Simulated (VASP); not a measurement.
A run of VASP 6.6.1 is set up as follows.

The input INCAR:

```
SYSTEM = CuSnF6
ALGO = Normal ; EDIFF = 1E-7
ENCUT = 520 ; GGA = PE
ISIF = 2 ; ISMEAR = -1
LASPH = .TRUE. ; LCHARG = .FALSE.
LREAL = .FALSE. ; LWAVE = .FALSE.
NBANDS = 44 ; NELM = 100
PREC = Accurate ; SIGMA = 0.05
```

KPOINTS

```
k-points
0
G
  6 7 6
  0 0 0
```

The input POSCAR:

```
CuSnF6
1.0
    5.1050000000      0.0000000000      0.0000000000
    2.4568121671      4.5482161560      0.0000000000
    0.0160086345      2.8470825024      4.6294310026
Sn Cu F
1 1 6
Direct
    0.4877640000      0.0177230000      0.4919980000
    0.0030690000      0.0052270000     -0.0055140000
    0.8709880000      0.8804230000      0.7457020000
    0.1324940000      0.1071160000      0.2486870000
    0.3835940000      0.4794370000      0.2592660000
    0.6165300000      0.5198070000      0.7401320000
    0.7502750000      0.8659010000      0.2500650000
    0.2495710000      0.1308270000      0.7342000000
```

Potentials or basis: VASP PAW PBE potentials, release 64 (Sn_d, Cu, F).

Run with:

```sh
$ cat potpaw_PBE.64/Sn_d/POTCAR potpaw_PBE.64/Cu/POTCAR potpaw_PBE.64/F/POTCAR > POTCAR
$ mpirun -np 1 vasp_std > vasp.out
```

**Question.** Estimate the pressure.

**Answer.** 7.1 GPa.

**Question.** What does it give for the largest force?

**Answer.** 3.139 eV/Å.

**Question.** Estimate the band gap on the k mesh.

**Answer.** None (metal or under the smearing width).

Stress tensor (GPa, compression positive):
```
 7.19 -0.15 -1.45
-0.15  6.69  1.82
-1.45  1.82  7.48
```

Caveat: an odd number of electrons without spin polarisation forces a metal; a magnetic or distorted state may lie lower; the run has no spin polarisation; semilocal functionals often make such compounds metallic where correlation or magnetic order opens a gap, which also shifts bond lengths.

Time and hardware: the PBE single point behind this (8 atoms in its input) took 11 min of wall time on one MPI rank of Intel Xeon 6975P-C (Granite Rapids). The host was shared with other jobs, which can slow a run.
